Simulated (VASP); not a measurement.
# Y3Mg (P1) in VASP: further runs

The runs below take Y3Mg through single point, with PBEsol.

All numbers are computed with VASP 6.6.1; they aren't measurements. Logs are shortened: lines on timing, memory, paths and dates and some standing lists are left out, and cuts for length are marked.

## Step 1: The cell of the first run

The typed cell holds 4 atoms: a = 5.542 Å, b = 5.542 Å, c = 5.542 Å, α = 60.00°, β = 60.00°, γ = 60.00°.

## Step 2: Single point, PBEsol

INCAR reads:

```
  PREC = Accurate
  ENCUT = 520
  EDIFF = 1E-7
  ISMEAR = -1
  SIGMA = 0.15
  LREAL = F
  LASPH = T
  NELM = 80
  ALGO = Normal
  ISIF = 2
  LWAVE = F
  LCHARG = T
  GGA = PS
  LELF = T
  LVHAR = T
  NBANDS = 26
```

KPOINTS reads:

```
Automatic mesh
0
Gamma
  4 4 4
```

POSCAR reads:

```
Y3Mg
1.0
    0.0000000000      3.9185500000      3.9185500000
    3.9185500000      0.0000000000      3.9185500000
    3.9185500000      3.9185500000      0.0000000000
Y Mg
3 1
Direct
    0.4820800000      0.5417000000      0.4738500000
    0.2523700000      0.2298300000      0.2552200000
    0.7422900000      0.7479300000      0.7612900000
    0.0045219644      1.0011619644      0.9876980356
```

Potentials or basis: VASP PAW PBE potentials, release 64 (Y_sv, Mg).

Started as:

```bash
> cat potpaw_PBE.64/Y_sv/POTCAR potpaw_PBE.64/Mg/POTCAR > POTCAR
> mpirun -np 1 vasp_std > vasp.out
```

OUTCAR:

```text
PREC = Accurate
   ENCUT = 520
   EDIFF = 1E-7
   ISMEAR = -1
   LREAL = F
   LASPH = T
   NELM = 80
   ISIF = 2
   GGA = PS

 ion  position               nearest neighbor table
   1  0.482  0.542  0.474-   2 3.11   3 3.23   3 3.35   3 3.42   2 3.45   2 3.50   2 3.54   3 3.59
                             4 3.78   4 3.82   4 3.85   4 3.99
   2  0.252  0.230  0.255-   1 3.11   4 3.32   4 3.37   4 3.41   1 3.45   4 3.49   1 3.50   1 3.54
                             3 3.82   3 3.89   3 3.90   3 3.94   3 3.95   3 4.01
   3  0.742  0.748  0.761-   1 3.23   4 3.34   1 3.35   4 3.36   4 3.38   1 3.42   4 3.50   1 3.59
                             2 3.82   2 3.89   2 3.90   2 3.94   2 3.95   2 4.01
   4  0.005  0.001  0.988-   2 3.32   3 3.34   3 3.36   2 3.37   3 3.38   2 3.41   2 3.49   3 3.50
                             1 3.78   1 3.82   1 3.85   1 3.99

  LATTYP: Found a face centered cubic cell.
 ALAT       =     7.8371000000

  Lattice vectors:

 A1 = (   0.0000000000,   3.9185500000,   3.9185500000)
 A2 = (   3.9185500000,   0.0000000000,   3.9185500000)
 A3 = (   3.9185500000,   3.9185500000,   0.0000000000)

Analysis of symmetry for initial positions (statically):
=====================================================================
 Subroutine PRICEL returns:
 Original cell was already a primitive cell.

 Routine SETGRP: Setting up the symmetry group for a
 face centered cubic supercell.

 Subroutine GETGRP returns: Found  1 space group operations
 (whereof  1 operations were pure point group operations)
 out of a pool of 48 trial point group operations.

The static configuration has the point symmetry C_1 .

Analysis of symmetry for dynamics (positions and initial velocities):
=====================================================================
 Subroutine PRICEL returns:
 Original cell was already a primitive cell.

 Routine SETGRP: Setting up the symmetry group for a
 face centered cubic supercell.

 Subroutine GETGRP returns: Found  1 space group operations
 (whereof  1 operations were pure point group operations)
 out of a pool of 48 trial point group operations.

The dynamic configuration has the point symmetry C_1 .

 Subroutine INISYM returns: Found  1 space group operations
 (whereof  1 operations are pure point group operations),
 and found     1 'primitive' translations

----------------------------------------------------------------------------------------

[... 96 lines left out ...]
   EDIFF  = 0.1E-06   stopping-criterion for ELM
   LREAL  =      F    real-space projection
   EDIFFG = 0.1E-05   stopping-criterion for IOM
   NSW    =      0    number of steps for IOM
   IBRION =     -1    ionic relax: 0-MD 1-quasi-New 2-CG
   NFREE  =      0    steps in history (QN), initial steepest desc. (CG)
   ISIF   =      2    stress and relaxation
   ISYM   =      2    0-nonsym 1-usesym 2-fastsym
   POTIM  = 0.5000    time-step for ionic-motion
   TEBEG  =    0.0;   TEEND  =   0.0 temperature during run
   PSTRESS=    0.0 pullay stress
   NELECT =      35.0000    total number of electrons
   NUPDOWN=      -1.0000    fix difference up-down
   EMIN   =  10.00;   EMAX   =-10.00  energy-range for DOS
   EFERMI =   0.00;   METHOD = LEGACY
   ISMEAR =    -1;   SIGMA  =   0.15  broadening in eV -4-tet -1-fermi 0-gaus
   EFERMI_NEDOS =   21; number of points for ismear=-14 and -15
   IALGO  =     38    algorithm
   IMIX   =      4    mixing-type and parameters
     AMIX     =   0.40;   BMIX     =  1.00
     AMIX_MAG =   1.60;   BMIX_MAG =  1.00
  volume/ion in A,a.u.               =      30.08       203.02
  Fermi-wavevector in a.u.,A,eV,Ry     =   1.084665  2.049719 16.007217  1.176497
  Thomas-Fermi vector in A             =   2.220760
   LORBIT       =      0    0 simple, 1 ext, 2 COOP (PROOUT), +10 PAW based schemes
   GGA     = PS    functional components
   LHFCALC =     F    Hartree Fock is set to
   AEXX    =    0.0000 exact exchange contribution
   IVDW    =     0    specifies the selected vdW correction
   LEPSILON=     F    determine dielectric tensor
   LRPA    =     F    only Hartree local field effects (RPA)
 non-spin polarized calculation
  energy-cutoff  :      520.00
  volume of cell :      120.34
 maximum number of plane-waves:      3287
 NGX is ok and might be reduce to    42
   NGX = 21   NGY = 21   NGZ = 21

 number of electron      35.0000000 magnetization

 Free energy of the ion-electron system (eV)
  ---------------------------------------------------
  ext. energy  EPLUGINS =         0.00000000
  ---------------------------------------------------
  free energy    TOTEN  =       -22.02601914 eV

  energy without entropy =      -21.61109395  energy(sigma->0) =      -21.81855654

 E-fermi :   2.8664     XC(G=0):  -9.3705

 val. band max:        2.8428390961   @ k =   0.5000   0.5000   0.5000
 cond. band min:       2.8811318862   @ k =   0.0000   0.2500   0.0000
 fundamental gap:      0.0382927901
 Fermi energy:         2.8663715689

 k-point     1 :       0.0000    0.0000    0.0000
  band No.  band energies     occupation
      1     -39.8738      2.00000
      2     -39.8062      2.00000
      3     -39.7271      2.00000
      4     -20.1222      2.00000
      5     -20.0466      2.00000
      6     -19.9510      2.00000
[... 685 lines left out ...]
     25       5.9675      0.00000
     26       6.1628      0.00000

 [... further k-points ...]

------------------------ aborting loop because EDIFF is reached ----------------------------------------

  FORCE on cell =-STRESS in cart. coord.  units (eV):
  Direction    XX          YY          ZZ          XY          YZ          ZX
  --------------------------------------------------------------------------------------
  -------------------------------------------------------------------------------------
  Total       -1.0040412     -1.2544818     -1.1525523     -0.1213817     -0.3620938      0.0852575
  in kB      -13.3676771    -16.7020117    -15.3449343     -1.6160602     -4.8208705      1.1351070
  external PRESSURE =     -15.1382077 kB  Pullay stress =       0.0000000 kB

 VOLUME and BASIS-vectors are now :
 -----------------------------------------------------------------------------
  energy-cutoff  :      520.00
  volume of cell :      120.34
      direct lattice vectors                 reciprocal lattice vectors
     0.000000000  3.918550000  3.918550000    -0.127598219  0.127598219  0.127598219
     3.918550000  0.000000000  3.918550000     0.127598219 -0.127598219  0.127598219
     3.918550000  3.918550000  0.000000000     0.127598219  0.127598219 -0.127598219

 POSITION                                       TOTAL-FORCE (eV/Angst)
 -----------------------------------------------------------------------------------
      3.97948      3.74586      4.01173        -0.252595      0.669638     -0.534648
      1.90069      1.98902      1.88952         0.304129     -0.461223      0.455461
      5.91395      5.89185      5.83950        -0.132140     -0.347212      0.277117
      3.87490      3.88806      0.02227         0.080606      0.138797     -0.197931
 -----------------------------------------------------------------------------------
    total drift:                                0.000126     -0.000186      0.000121

  FREE ENERGIE OF THE ION-ELECTRON SYSTEM (eV)
  ---------------------------------------------------
  free  energy   TOTEN  =       -22.0260191351 eV

  energy  without entropy=      -21.6110939530  energy(sigma->0) =      -21.81855654
```

OSZICAR:

```text
N       E                     dE             d eps       ncg     rms          rms(c)
DAV:   1     0.163936092400E+03    0.16394E+03   -0.16748E+04  1896   0.123E+03
DAV:   2    -0.589881312603E+01   -0.16983E+03   -0.16496E+03  2188   0.295E+02
DAV:   3    -0.220633225867E+02   -0.16165E+02   -0.15810E+02  3548   0.508E+01
DAV:   4    -0.227900577143E+02   -0.72674E+00   -0.72369E+00  2440   0.121E+01
DAV:   5    -0.228191516616E+02   -0.29094E-01   -0.29076E-01  2942   0.202E+00    0.380E+01
DAV:   6    -0.221144332530E+02    0.70472E+00   -0.12832E+00  2038   0.485E+00    0.233E+01
DAV:   7    -0.220508369100E+02    0.63596E-01   -0.14107E+00  2832   0.537E+00    0.242E+00
DAV:   8    -0.220267659415E+02    0.24071E-01   -0.28831E-01  2336   0.227E+00    0.737E-01
DAV:   9    -0.220262353263E+02    0.53062E-03   -0.17891E-02  2960   0.840E-01    0.263E-01
DAV:  10    -0.220261327043E+02    0.10262E-03   -0.42719E-03  2222   0.412E-01    0.935E-02
DAV:  11    -0.220260199950E+02    0.11271E-03   -0.11439E-03  2106   0.155E-01    0.248E-02
DAV:  12    -0.220260196733E+02    0.32170E-06   -0.55980E-05  2472   0.425E-02    0.131E-02
DAV:  13    -0.220260198159E+02   -0.14264E-06   -0.62215E-06  2654   0.143E-02    0.878E-03
DAV:  14    -0.220260189247E+02    0.89121E-06   -0.16103E-06  2296   0.856E-03    0.166E-03
DAV:  15    -0.220260191491E+02   -0.22441E-06   -0.18509E-07  1558   0.305E-03    0.881E-04
DAV:  16    -0.220260191351E+02    0.14005E-07   -0.39662E-08  1164   0.118E-03
   1 F= -.22026019E+02 E0= -.21818557E+02  d E =-.414925E+00
```

stdout:

```text
POSCAR found type information on POSCAR Y Mg
 POSCAR found :  2 types and       4 ions
 scaLAPACK will be used
 -----------------------------------------------------------------------------
|                                                                             |
|                                                                             |
|     You enforced a specific xc type in the INCAR file but a different       |
|     I HOPE YOU KNOW WHAT YOU ARE DOING!                                     |
|                                                                             |
 -----------------------------------------------------------------------------

 LDA part: xc-table for (Slater+PW92), standard interpolation
 POSCAR, INCAR and KPOINTS ok, starting setup
 FFT: planning ... GRIDC
 FFT: planning ... GRID_SOFT
 FFT: planning ... GRID
 WAVECAR not read
 entering main loop
```

Run time: 5.8 min. Hardware: 1 thread of Intel Xeon 8259CL, shared host; peak memory 0.33 GiB.

Results:

```
Free energy            : -22.0260 eV
Pressure               : -1.5 GPa
Largest force          : 0.893 eV/Å
Band gap on the k mesh : zero (an odd number of electrons rules out a gap without spin polarisation)
```

Forces in eV/Å, atoms in the order of the input:
```
Y   -0.253  0.670 -0.535
Y    0.304 -0.461  0.455
Y   -0.132 -0.347  0.277
Mg   0.081  0.139 -0.198
```

Levels at points of the mesh, in eV from the Fermi level:
```
           k point  band 15  band 16  band 17  band 18  band 19  band 20
(0.00, 0.00, 0.00)    -0.94    -0.68    -0.66    -0.64     0.49     0.56
(0.50, 0.00, 0.00)    -0.90    -0.89    -0.04     0.26     0.35     0.49
(0.00, 0.50, 0.00)    -0.90    -0.86    -0.10     0.10     0.19     0.50
(0.00, 0.00, 0.50)    -0.90    -0.87    -0.09     0.15     0.31     0.48
(0.50, 0.50, 0.50)    -0.89    -0.89    -0.02     0.31     0.34     0.49
(0.50, 0.50, 0.00)    -1.54    -1.47     0.08     0.27     0.29     0.51
(0.00, 0.50, 0.50)    -1.54    -1.47     0.09     0.25     0.27     0.49
(0.50, 0.00, 0.50)    -1.54    -1.46     0.12     0.27     0.30     0.54
```

Caveat: the PAW data sets were made with another functional, which shifts forces and pressure a little.

## Step 3: Single point, PBEsol

This run uses another cell than the first one, of 30.24 Å³/atom.

INCAR reads:

```
PREC = Accurate
ENCUT = 520
EDIFF = 1E-7
ISMEAR = -1
SIGMA = 0.15
LREAL = False
LASPH = True
NELM = 100
ALGO = Normal
ISIF = 2
LWAVE = False
LCHARG = False
GGA = PS
NBANDS = 26
```

KPOINTS reads:

```
regular mesh
0
Gamma
  4 4 4
```

POSCAR reads:

```
Y3Mg
1.0
    0.0000000000      3.9250700619      3.9250700619
    3.9250700619      0.0000000000      3.9250700619
    3.9250700619      3.9250700619      0.0000000000
Y Mg
3 1
Direct
    0.4820800000      0.5417000000      0.4738500000
    0.2523700000      0.2298300000      0.2552200000
    0.7422900000      0.7479300000      0.7612900000
    0.0019700000      0.9986100000      0.9902500000
```

Potentials or basis: VASP PAW PBE potentials, release 64 (Y_sv, Mg).

Started as:

```bash
> cat potpaw_PBE.64/Y_sv/POTCAR potpaw_PBE.64/Mg/POTCAR > POTCAR
> mpirun -np 1 vasp_std > vasp.out
```

Run time: 5.4 min. Hardware: 1 thread of Intel Xeon 8259CL, shared host; peak memory 0.33 GiB.

The run converged. Its results:

| Item | Value |
| --- | --- |
| Free energy | -22.0235 eV |
| Pressure | -1.7 GPa |
| Largest force | 0.887 eV/Å |
| Band gap on the k mesh | zero (an odd number of electrons rules out a gap without spin polarisation) |

Forces on the atoms (eV/Å):
```
Y   -0.251  0.666 -0.529
Y    0.304 -0.458  0.426
Y   -0.131 -0.349  0.250
Mg   0.078  0.141 -0.146
```

Stress tensor (GPa, compression positive):
```
-1.52 -0.16  0.12
-0.16 -1.85 -0.47
 0.12 -0.47 -1.71
```

Levels at points of the mesh, in eV from the Fermi level:
```tsv
k point	band 15	band 16	band 17	band 18	band 19	band 20
(0.00, 0.00, 0.00)	-0.93	-0.67	-0.65	-0.64	0.49	0.56
(0.50, 0.00, 0.00)	-0.89	-0.88	-0.04	0.26	0.35	0.48
(0.00, 0.50, 0.00)	-0.89	-0.85	-0.10	0.11	0.19	0.50
(0.00, 0.00, 0.50)	-0.90	-0.86	-0.09	0.15	0.31	0.48
(0.50, 0.50, 0.50)	-0.89	-0.88	-0.03	0.31	0.34	0.49
(0.50, 0.50, 0.00)	-1.55	-1.46	0.09	0.26	0.28	0.51
(0.00, 0.50, 0.50)	-1.55	-1.47	0.09	0.24	0.27	0.49
(0.50, 0.00, 0.50)	-1.54	-1.45	0.12	0.27	0.29	0.54
```

Caveat: the PAW data sets were made with another functional, which shifts forces and pressure a little.

The gap in the log of VASP goes by the Fermi energy; the results here count the filled bands.